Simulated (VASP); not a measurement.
# NaWO3 (P4/mmm) in VASP: notebook

NaWO3 is run at these levels: PBEsol; tasks: single point.

Everything below comes from runs of VASP 6.6.1. Logs are shortened: lines on timing, memory, paths and dates and some standing lists are left out, and cuts for length are marked.

### 1 The cell of the first run

It takes space group P4/mmm (No. 123, tetragonal). Conventional cell: a = 3.908 Å, b = 3.908 Å, c = 3.966 Å, α = 90.00°, β = 90.00°, γ = 90.00°. Within 3.6 Å of Na (site symmetry 4/mmm) lie 12 O at 2.76 to 2.78 Å and 8 W at 3.40 Å. Within 2.6 Å of W (site symmetry 4/mmm) lie 6 O at 1.95 to 1.98 Å. Within 2.6 Å of O (site symmetry 4/mmm) lie 2 W at 1.98 Å. O (site symmetry mmm) has 2 W at 1.95 Å within 2.6 Å.

### 2 Single point, PBEsol (strain +0.015 along x and y, +0.030 along z)

INCAR reads:

```
ALGO = Normal
EDIFF = 1E-7
ENCUT = 520
GGA = PS
ISIF = 2
ISMEAR = 0
LASPH = T
LCHARG = F
LREAL = F
LWAVE = F
NBANDS = 28
NELM = 60
PREC = Accurate
SIGMA = 0.15
```

KPOINTS reads:

```
k-points
0
Gamma
  12 12 12
```

POSCAR reads:

```
NaWO3
1.0
    3.9077500000      0.0000000000      0.0000000000
    0.0000000000      3.9077500000      0.0000000000
    0.0000000000      0.0000000000      3.9655000000
Na W O
1 1 3
Direct
    0.0000000000      0.0000000000      0.0000000000
    0.5000000000      0.5000000000      0.5000000000
    0.5000000000      0.5000000000      0.0000000000
    0.0000000000      0.5000000000      0.5000000000
    0.5000000000      0.0000000000      0.5000000000
```

Potentials or basis: VASP PAW PBE potentials, release 64 (Na_pv, W_sv, O).

Run with:

```bash
$ cat potpaw_PBE.64/Na_pv/POTCAR potpaw_PBE.64/W_sv/POTCAR potpaw_PBE.64/O/POTCAR > POTCAR
$ mpirun -np 1 vasp_std > vasp.out
```

OUTCAR:

```text
EDIFF = 1E-7
   ENCUT = 520
   GGA = PS
   ISIF = 2
   ISMEAR = 0
   LASPH = T
   LREAL = F
   NELM = 60
   PREC = Accurate

 ion  position               nearest neighbor table
   1  0.000  0.000  0.000-
   2  0.500  0.500  0.500-   4 1.95   5 1.95   5 1.95   4 1.95   3 1.98   3 1.98
   3  0.500  0.500  0.000-   2 1.98   2 1.98
   4  0.000  0.500  0.500-   2 1.95   2 1.95
   5  0.500  0.000  0.500-   2 1.95   2 1.95

  LATTYP: Found a simple tetragonal cell.
 ALAT       =     3.9077500000
 C/A-ratio  =     1.0147783251

  Lattice vectors:

 A1 = (   3.9077500000,   0.0000000000,   0.0000000000)
 A2 = (   0.0000000000,   3.9077500000,   0.0000000000)
 A3 = (   0.0000000000,   0.0000000000,   3.9655000000)

Analysis of symmetry for initial positions (statically):
=====================================================================
 Subroutine PRICEL returns:
 Original cell was already a primitive cell.

 Routine SETGRP: Setting up the symmetry group for a
 simple tetragonal supercell.

 Subroutine GETGRP returns: Found 16 space group operations
 (whereof 16 operations were pure point group operations)
 out of a pool of 16 trial point group operations.

The static configuration has the point symmetry D_4h.

Analysis of symmetry for dynamics (positions and initial velocities):
=====================================================================
 Subroutine PRICEL returns:
 Original cell was already a primitive cell.

 Routine SETGRP: Setting up the symmetry group for a
 simple tetragonal supercell.

 Subroutine GETGRP returns: Found 16 space group operations
 (whereof 16 operations were pure point group operations)
 out of a pool of 16 trial point group operations.

The dynamic configuration has the point symmetry D_4h.

 Subroutine INISYM returns: Found 16 space group operations
 (whereof 16 operations are pure point group operations),
 and found     1 'primitive' translations

----------------------------------------------------------------------------------------

                                     Primitive cell

  volume of cell :      60.5552

  direct lattice vectors                    reciprocal lattice vectors
     3.907750000  0.000000000  0.000000000     0.255901734  0.000000000  0.000000000
     0.000000000  3.907750000  0.000000000     0.000000000  0.255901734  0.000000000
     0.000000000  0.000000000  3.965500000     0.000000000  0.000000000  0.252175009

  length of vectors
     3.907750000  3.907750000  3.965500000     0.255901734  0.255901734  0.252175009

  position of ions in fractional coordinates (direct lattice)
     0.000000000  0.000000000  0.000000000
     0.500000000  0.500000000  0.500000000
     0.500000000  0.500000000  0.000000000
     0.000000000  0.500000000  0.500000000
     0.500000000  0.000000000  0.500000000

  ion indices of the primitive-cell ions
   primitive index   ion index
                 1           1
                 2           2
                 3           3
                 4           4
                 5           5

----------------------------------------------------------------------------------------

 KPOINTS: k-points

Automatic generation of k-mesh.
 Grid dimensions read from file:
 generate k-points for:   12   12   12

 Generating k-lattice:

  Cartesian coordinates                     Fractional coordinates (reciprocal lattice)
     0.021325144  0.000000000  0.000000000     0.083333333  0.000000000  0.000000000
     0.000000000  0.021325144  0.000000000     0.000000000  0.083333333  0.000000000
     0.000000000  0.000000000  0.021014584     0.000000000  0.000000000  0.083333333

  Length of vectors
     0.021325144  0.021325144  0.021014584

  Shift w.r.t. Gamma in fractional coordinates (k-lattice)
     0.000000000  0.000000000  0.000000000

 Subroutine IBZKPT returns following result:
 ===========================================

 Found    196 irreducible k-points:

 Following reciprocal coordinates:
            Coordinates               Weight
  0.000000  0.000000  0.000000      1.000000
  0.083333  0.000000  0.000000      4.000000
  0.166667  0.000000  0.000000      4.000000
  0.250000  0.000000  0.000000      4.000000
  0.333333  0.000000  0.000000      4.000000
  0.416667  0.000000  0.000000      4.000000
[... 16 lines left out ...]
  0.333333  0.333333  0.000000      4.000000
  0.416667  0.333333  0.000000      8.000000
 [... further k-points ...]
   k-points           NKPTS =    196   k-points in BZ     NKDIM =    196   number of bands    NBANDS=     28
   number of dos      NEDOS =    301   number of ions     NIONS =      5
   total plane-waves  NPLWV =  27000
   dimension x,y,z NGX =    30 NGY =   30 NGZ =   30
   dimension x,y,z NGXF=    60 NGYF=   60 NGZF=   60
   ions per type =               1   1   3
   NGX,Y,Z   is equivalent  to a cutoff of  12.76, 12.76, 12.58 a.u.
   NGXF,Y,Z  is equivalent  to a cutoff of  25.53, 25.53, 25.15 a.u.
 SYSTEM =  unknown system
   PREC   = accura    normal or accurate (medium, high low for compatibility)
   ISTART =      0    job   : 0-new  1-cont  2-samecut
   ICHARG =      2    charge: 1-file 2-atom 10-const
   ISPIN  =      1    spin polarized calculation?
   LNONCOLLINEAR =      F non collinear calculations
   LSORBIT =      F    spin-orbit coupling
   LASPH  =      T    aspherical Exc in radial PAW
   ENCUT  =  520.0 eV  38.22 Ry    6.18 a.u.   7.27  7.27  7.37*2*pi/ulx,y,z
   NELM   =     60;   NELMIN=  2; NELMDL= -5     # of ELM steps
   EDIFF  = 0.1E-06   stopping-criterion for ELM
   LREAL  =      F    real-space projection
   EDIFFG = 0.1E-05   stopping-criterion for IOM
   NSW    =      0    number of steps for IOM
   IBRION =     -1    ionic relax: 0-MD 1-quasi-New 2-CG
   NFREE  =      0    steps in history (QN), initial steepest desc. (CG)
   ISIF   =      2    stress and relaxation
   ISYM   =      2    0-nonsym 1-usesym 2-fastsym
   POTIM  = 0.5000    time-step for ionic-motion
   TEBEG  =    0.0;   TEEND  =   0.0 temperature during run
   PSTRESS=    0.0 pullay stress
   NELECT =      39.0000    total number of electrons
   NUPDOWN=      -1.0000    fix difference up-down
   EMIN   =  10.00;   EMAX   =-10.00  energy-range for DOS
   EFERMI =   0.00;   METHOD = LEGACY
   ISMEAR =     0;   SIGMA  =   0.15  broadening in eV -4-tet -1-fermi 0-gaus
   EFERMI_NEDOS =   21; number of points for ismear=-14 and -15
   IALGO  =     38    algorithm
   IMIX   =      4    mixing-type and parameters
     AMIX     =   0.40;   BMIX     =  1.00
     AMIX_MAG =   1.60;   BMIX_MAG =  1.00
  volume/ion in A,a.u.               =      12.11        81.73
  Fermi-wavevector in a.u.,A,eV,Ry     =   1.413771  2.671641 27.194640  1.998750
  Thomas-Fermi vector in A             =   2.535383
   LORBIT       =      0    0 simple, 1 ext, 2 COOP (PROOUT), +10 PAW based schemes
   GGA     = PS    functional components
   LHFCALC =     F    Hartree Fock is set to
   AEXX    =    0.0000 exact exchange contribution
   IVDW    =     0    specifies the selected vdW correction
   LEPSILON=     F    determine dielectric tensor
   LRPA    =     F    only Hartree local field effects (RPA)
 non-spin polarized calculation
 Gauss-broadening in eV      SIGMA  =   0.15
  energy-cutoff  :      520.00
  volume of cell :       60.56
 maximum number of plane-waves:      1653
 NGX is ok and might be reduce to    30
   NGX = 15   NGY = 15   NGZ = 15

 number of electron      39.0000013 magnetization

 Free energy of the ion-electron system (eV)
  ---------------------------------------------------
  ext. energy  EPLUGINS =         0.00000000
  ---------------------------------------------------
  free energy    TOTEN  =       -41.59187141 eV

  energy without entropy =      -41.58251840  energy(sigma->0) =      -41.58719491

 E-fermi :   5.5405     XC(G=0): -10.8060

 val. band max:        5.5239742458   @ k =   0.1667   0.1667   0.3333
 cond. band min:       5.5423370359   @ k =   0.1667   0.1667   0.4167
 fundamental gap:      0.0183627901
 Fermi energy:         5.5404702429

 k-point     1 :       0.0000    0.0000    0.0000
  band No.  band energies     occupation
      1     -70.6971      2.00000
      2     -34.9277      2.00000
      3     -34.9277      2.00000
      4     -34.8985      2.00000
      5     -18.7911      2.00000
      6     -18.7860      2.00000
[... 20 lines left out ...]
     27      14.0283      0.00000
     28      15.6702      0.00000

 k-point     2 :       0.0833    0.0000    0.0000
  band No.  band energies     occupation
      1     -70.6971      2.00000
      2     -34.9320      2.00000
      3     -34.9275      2.00000
      4     -34.8983      2.00000
      5     -18.7910      2.00000
      6     -18.7881      2.00000
[... 20 lines left out ...]
     27      14.1309      0.00000
     28      15.6904      0.00000

 k-point     3 :       0.1667    0.0000    0.0000
  band No.  band energies     occupation
      1     -70.6970      2.00000
      2     -34.9438      2.00000
      3     -34.9270      2.00000
      4     -34.8978      2.00000
      5     -18.7940      2.00000
      6     -18.7907      2.00000
[... 20 lines left out ...]
     27      14.4400      0.00000
     28      15.8809      0.00000

 k-point     4 :       0.2500    0.0000    0.0000
  band No.  band energies     occupation
      1     -70.6969      2.00000
      2     -34.9597      2.00000
      3     -34.9263      2.00000
      4     -34.8971      2.00000
      5     -18.8020      2.00000
      6     -18.7904      2.00000
[... 578 lines left out ...]
     27      14.6840      0.00000
     28      15.5148      0.00000

 k-point    23 :       0.3333    0.3333    0.0000
  band No.  band energies     occupation
      1     -70.6964      2.00000
      2     -34.9735      2.00000
      3     -34.9733      2.00000
      4     -34.8943      2.00000
      5     -18.8034      2.00000
      6     -18.7992      2.00000
[... 20 lines left out ...]
     27      13.7976      0.00000
     28      15.4191      0.00000

 k-point    24 :       0.4167    0.3333    0.0000
  band No.  band energies     occupation
      1     -70.6964      2.00000
      2     -34.9849      2.00000
      3     -34.9729      2.00000
      4     -34.8938      2.00000
      5     -18.8055      2.00000
      6     -18.7990      2.00000
[... 20 lines left out ...]
     27      14.0074      0.00000
     28      15.1864      0.00000

 [... further k-points ...]

------------------------ aborting loop because EDIFF is reached ----------------------------------------

  FORCE on cell =-STRESS in cart. coord.  units (eV):
  Direction    XX          YY          ZZ          XY          YZ          ZX
  --------------------------------------------------------------------------------------
  -------------------------------------------------------------------------------------
  Total       -1.9553325     -1.9553325     -3.9450952      0.0000000     -0.0000000      0.0000000
  in kB      -51.7344345    -51.7344345   -104.3798266      0.0000000     -0.0000000      0.0000000
  external PRESSURE =     -69.2828985 kB  Pullay stress =       0.0000000 kB

 VOLUME and BASIS-vectors are now :
 -----------------------------------------------------------------------------
  energy-cutoff  :      520.00
  volume of cell :       60.56
      direct lattice vectors                 reciprocal lattice vectors
     3.907750000  0.000000000  0.000000000     0.255901734  0.000000000  0.000000000
     0.000000000  3.907750000  0.000000000     0.000000000  0.255901734  0.000000000
     0.000000000  0.000000000  3.965500000     0.000000000  0.000000000  0.252175009

 POSITION                                       TOTAL-FORCE (eV/Angst)
 -----------------------------------------------------------------------------------
      0.00000      0.00000      0.00000         0.000000      0.000000      0.000000
      1.95388      1.95388      1.98275         0.000000      0.000000      0.000000
      1.95388      1.95388      0.00000         0.000000      0.000000      0.000000
      0.00000      1.95388      1.98275         0.000000      0.000000      0.000000
      1.95388      0.00000      1.98275         0.000000      0.000000      0.000000
 -----------------------------------------------------------------------------------
    total drift:                                0.000000      0.000000     -0.000000

  FREE ENERGIE OF THE ION-ELECTRON SYSTEM (eV)
  ---------------------------------------------------
  free  energy   TOTEN  =       -41.5918714149 eV

  energy  without entropy=      -41.5825183971  energy(sigma->0) =      -41.58719491
```

Run time: 8.3 min. Hardware: 1 thread of Intel Xeon 8259CL, shared host; peak memory 0.4 GiB.

Results:

* Free energy: -41.5919 eV
* Pressure: -6.9 GPa
* Band gap on the k mesh: zero (an odd number of electrons rules out a gap without spin polarisation)

Stress tensor (GPa, compression positive):
```
 -5.17   0.00   0.00
  0.00  -5.17   0.00
  0.00   0.00 -10.44
```

Caveat: the cell differs from its parent crystal (strain +0.015 along x and y, +0.030 along z); the cell stands under tension; the PAW data sets were made with another functional, which shifts forces and pressure a little; spin-orbit coupling is left out, which moves the levels of the heavy elements; an odd number of electrons without spin polarisation forces a metal; a magnetic or distorted state may lie lower.

[end of part 1 of 2]
